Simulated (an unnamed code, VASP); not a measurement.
# AlRu in two plane-wave programs, part 2 of 2

Wanted: the spread between two codes on one cell, functional and k mesh. The cell is taken from a series of runs on this material, whose earlier steps may have relaxed, scaled, displaced or heated it; both programs get it as it stands.

VASP 6.6.1 and the unnamed code.

So far: The starting structure; VASP: zone-centre phonons, LDA.

## 3. The unnamed code: zone-centre phonons, LDA

Level of this step: the unnamed code beside VASP: Kohn-Sham DFT, plane waves, LDA (unnamed code).

The unnamed code runs on its PAW soft_1 files.

The same cell, functional (in two slightly different forms), mesh and smearing now go to the unnamed code, which takes its cutoff from its data sets.

File input.yaml:

```yaml
crystal:
  lattice:
    - [2.9732913917, 0.0, 0.0]
    - [0.0, 2.9732913917, 0.0]
    - [0.0, 0.0, 2.8945655952]
  atoms:
    - { symbol: Al, position: [0.0, 0.0, 0.0] }
    - { symbol: Ru, position: [0.5, 0.5, 0.5] }
kpoints:
  mp_grid: { grid: [16, 16, 16] }
hamiltonian:
  xc: lda
  pseudopotentials: { kind: paw, paw: { folder: soft_1 }, xc_functional: pbe }
scf:
  occupations: { method: methfessel_paxton, width: 0.2 }
output:
  eigenvalues: true
phonons:
  method: dfpt
```

Launch:

```
$ dft run input.yaml --threads 4 --pin off --max-ram 10240MiB --backend cpu --events-out ev --progress --plain --runs-dir out
```

Numbers of over 12 decimals in the logs are rounded to 6 here.

Output:

```text
zone centre: on kpoints.mp_grid the ground state, and the responses unless they are solved on pairs of k-points, stand on 729 of the mesh's 4096 k-points, reduced under 8 symmetry operations, with k and −k counted as one. Each operation leaves every solved displacement unchanged or reverses it
Engine: dft, aarch64-unknown-linux-gnu
Pseudopotentials: kind: paw
Pseudopotential: Al, paw, valence charge 3, recommended cutoff 420 eV (normal), soft_1/Al.paw
Pseudopotential: Ru, paw, valence charge 16, recommended cutoff 420 eV (normal), soft_1/Ru.paw
Functional definition: SPW92
  exchange = slater_x
  correlation = pw_c
Crystal: 2 atoms, lattice volume = 25.589 Å³
Basis set: ecut = 420 eV, 477 PW (Γ), exchange–correlation on 40×40×40 points (8 copies of the dense FFT grid, shifted against one another)
Bands: 14, of which v1, the nominal top of the filled ones, is band 10 counted from 1 (9 counted from 0)
Symmetry: 16 space group operations
k-points: 729 of 4096 (irreducible under 8 space group operations)
Non-local potential: Al, projectors of the file, l = 0: 2, l = 1: 2, l = 2: 1
Non-local potential: Ru, projectors of the file, l = 0: 3, l = 1: 2, l = 2: 2, l = 3: 1
PAW form: soft (Blöchl's): semilocal exchange-correlation on the pseudo side does not see the compensation charge
PAW frozen core: Al, regenerated for the run's functional, and the local potential with it (the file was generated under x = pbe(κ = 0.804, μ = 0.219515), c = pbe(β = 0.066725))
PAW frozen core: Ru, regenerated for the run's functional, and the local potential with it (the file was generated under x = pbe(κ = 0.804, μ = 0.219515), c = pbe(β = 0.066725))
PAW one-centre angular grid: Al, 110 points (default); XC on 64 Gauss nodes
PAW one-centre angular grid: Ru, 590 points (default); XC on 64 Gauss nodes
Initial density: superposition of atomic densities (chi_scale 0.1, normalization cell, long waves kept (reshape's long-wave potential 0.00 eV rms))
Initial wavefunctions: pseudopotential atomic-orbital guess
Functional: x = slater, c = lda
SCF iter   1: F=—  HF=-6273.546281 eV  |F-HF|=—  |Δ(HF+E_count)|=         —  Δρ=1.17e-1  dr2=4.12e0  ethr=3.10e-3  ⟨swp⟩=4.8  Hψ=49996  notcnv=0
preconditioner: auto → none  [metal: Δε(μ)=0.009 eV  Ē_g=9.107 eV  σ=0.200 eV  W_gap=0.04  n_scr=6 (ndim 8)  ℏωp=24.3 eV  f_vac=0.000  D(μ)=1.34/eV (n_scr^D=18)  sad-step TF]
SCF iter   2: F=—  HF=-6272.852576 eV  |F-HF|=—  |Δ(HF+E_count)|=   6.94e-1  S|Δr|=    0.00e0  Δρ=6.93e-2  dr2=1.50e0  ethr=3.10e-3  ⟨swp⟩=2.9  Hψ=23083  notcnv=0  defer=60
SCF iter   3: F=—  HF=-6272.490476 eV  |F-HF|=—  |Δ(HF+E_count)|=   3.62e-1  S|Δr|=    0.00e0  Δρ=4.01e-3  dr2=4.20e-3  ethr=3.10e-3  ⟨swp⟩=2.0  Hψ=16794  notcnv=0  defer=60
SCF iter   4: F=—  HF=-6272.490059 eV  |F-HF|=—  |Δ(HF+E_count)|=   4.17e-4  S|Δr|=    0.00e0  Δρ=4.90e-4  dr2=1.72e-5  ethr=2.21e-5  ⟨swp⟩=1.2  Hψ=16219  notcnv=0  defer=60
SCF iter   5: F=—  HF=-6272.490070 eV  |F-HF|=—  |Δ(HF+E_count)|=   1.11e-5  S|Δr|=    0.00e0  Δρ=8.08e-5  dr2=1.08e-6  ethr=9.07e-8  ⟨swp⟩=2.4  Hψ=16253  notcnv=0  defer=60
SCF iter   6: F=—  HF=-6272.490070 eV  |F-HF|=—  |Δ(HF+E_count)|=   8.90e-9  S|Δr|=    0.00e0  Δρ=2.75e-5  dr2=1.33e-7  ethr=5.68e-9  ⟨swp⟩=2.1  Hψ=15972  notcnv=0  defer=60
SCF iter   7: F=—  HF=-6272.490070 eV  |F-HF|=—  |Δ(HF+E_count)|=   5.03e-8  S|Δr|=    0.00e0  Δρ=3.87e-6  dr2=3.01e-9  ethr=7.02e-10  ⟨swp⟩=2.3  Hψ=16682  notcnv=0  defer=60
SCF iter   8: F=-6272.490070 eV  HF=-6272.490070 eV  |F-HF|=3.64e-12  |Δ(HF+E_count)|=  9.17e-10  S|Δr|=    0.00e0  Δρ=2.04e-7  dr2=5.35e-12  ethr=1.00e-12  ⟨swp⟩=4.7  Hψ=51598  notcnv=0
SCF 1 converged in 8 iterations: F = -6272.490070 eV  dr2 = 5.35e-12
  greatest PAW one-centre occupation: 1.000 electrons in one spin orbital (limit 2), on the Ru atom at site 1 (counted from 0), in its partial waves of l = 0
DFPT response loops at Γ: preconditioner auto → Kerker (q_TF=auto, 2.596 Å⁻¹) (partly filled bands, converged f_vac=0.000); β = 1.00, the filter's whole step (`scf.mixing.beta` (0.50) is not read by the response loops under this deck's `scf.mixing.preconditioner`; to damp them name `kerker` or `kerker_dos`, under which they read `scf.mixing.beta`, and type it under 1.00, their step now; both keys bind the ground state too); Broyden in place of MSR1
SCF converged after 8 iterations
Stability not checked: this state was not tested for a lower state beside it, because cold or Methfessel-Paxton smearing, or corrected tetrahedra, fill the levels in a way that the test cannot read (fill_not_monotonic; see scf.lower_state_search)
Free energy (F): -6272.490070 eV
Harris-Foulkes:  -6272.490070 eV  (|F-HF|=3.64e-12)
Internal energy: -6272.488769 eV  (E = F + TS)
E sigma→0 (E₀):  -6272.489745 eV
Entropy (-TS):   -0.001301 eV (-0.651 meV/atom)
Fermi energy:    16.633428 eV
--- Per-component energies (eV) ---
  E_band       = -111.191246
  E_kinetic    = 490.708982
  E_local      = -1774.757310  (includes V_loc(G=0)·N_el)
  E_nonlocal   = 431.993465
  E_hartree    = 642.215518
  E_xc         = -209.266432
  E_vxc        = -247.636890  (∫ρ·V_xc dr)
  E_paw        = -3829.167843  (= ΣΔE_a)
  E_vpaw       = -295.931096  (= ΣTr[D̂ρ^β])
  E_aug_tail   = 0.000610  (compensation charges beyond the density's cutoff)
  E_ewald      = -2024.843160
  E_core_change = 0.627401  (= ΣΔE_core)
  E_smearing   = -0.001301  (= −TS)
  E_closure    = -0.000000  (closes the sum)
  Σ components = -6272.490070   (vs F -6272.490070, Δ=0.00e0)
--- Band table (eV; the first three rows and the last of 729) ---
  k-point 0: bands = [... 6 lower, 12.7733, 16.6965, 16.8823, 16.8823, 22.5820, 22.5820, 23.4302, 27.7682]
  k-point 1: bands = [... 6 lower, 12.8135, 16.7082, 16.7657, 16.7657, 22.7509, 22.7509, 22.9971, 27.7436]
  k-point 2: bands = [... 6 lower, 12.9169, 16.4619, 16.4619, 16.7419, 22.0486, 23.2125, 23.2125, 27.2366]
  k-point 728: bands = [... 6 lower, 11.7806, 18.2397, 18.4452, 19.3850, 20.7801, 20.7801, 20.9616, 25.3574]
--- Phonons (Γ-DFPT): 4 representative perturbations + reference, on 729 of 4096 k-points (Σ response iterations 12) ---
  k mesh reduced under 8 symmetry operations, with k and −k counted as one. Each operation leaves every solved displacement unchanged or reverses it
  ASR residual: 1.123e-4 → 0.000e0 eV/Å²; symmetrization residual: 4.907e-7 eV/Å²
  ASR residual per site (eV/Å²): 3.59e-5 1.12e-4
  Γ frequencies (cm⁻¹): 0.00 0.00 0.00 325.05 331.60 331.60
  non-analytic LO–TO correction: not included (Born effective charges unavailable; polar crystals: no LO–TO splitting at Γ)
```

The job ended after 23 s (4 threads of Arm Neoverse V1, shared host; peak memory 0.93 GiB).

## 4. Comparison

Known differences besides the potentials themselves: the two LDA forms differ slightly; the data sets hold 19 valence electrons in the unnamed code (on its PAW soft_1 files) and 17 in VASP; the cutoff is 420 eV in the unnamed code and 500 eV in VASP; VASP's log shows a relativistic correction to its local exchange, the unnamed code's none. Total energies have different zeros and are not compared.

Compared:

| quantity | unnamed code | VASP | difference |
| --- | --- | --- | --- |
| optical mode 1 (cm⁻¹) | 325.1 | 327.8 | -0.83 % |
| optical mode 2 to 3 (cm⁻¹) | 331.6 | 334.5 | -0.85 % |

Modes are paired by rising frequency, not by their patterns, so a pair may set unlike modes beside each other; they are those without the splitting of longitudinal modes.

## 5. What came out

```json
{
  "r.m.s. difference of the optical zone-centre modes, each program's sorted by frequency (zone-centre phonons, LDA)": "2.8 cm⁻¹",
  "difference in optical mode 2 to 3 (zone-centre phonons, LDA)": "-0.9 %"
}
```

What this shows: The r.m.s. difference of the optical zone-centre modes, each program's sorted by frequency is 2.8 cm⁻¹ (zone-centre phonons, LDA). The data sets hold unlike numbers of valence electrons (19 in the unnamed code and 17 in VASP), so part of the differences may come from the potentials. Among the rows given in per cent, the largest difference of the zone-centre phonons, LDA pair is in optical mode 2 to 3, -0.9 %. How closely two codes agree says nothing of how well the functional describes the real material.

[Lines on the potential files, build, host, timing and source positions are cut from VASP's logs without a mark.]

[Logs are printed without paths, hosts, clocks, repeated set-up lines and the standing remarks that a program may print on its own settings, such as how far it seeks lower states.]

[Hosts, paths, dates, database ids (printed as entryN), source tags and the programs' standing remarks are cut or masked in the printed files.]

[VASP runs that did not converge can be left out without a line of their own.]
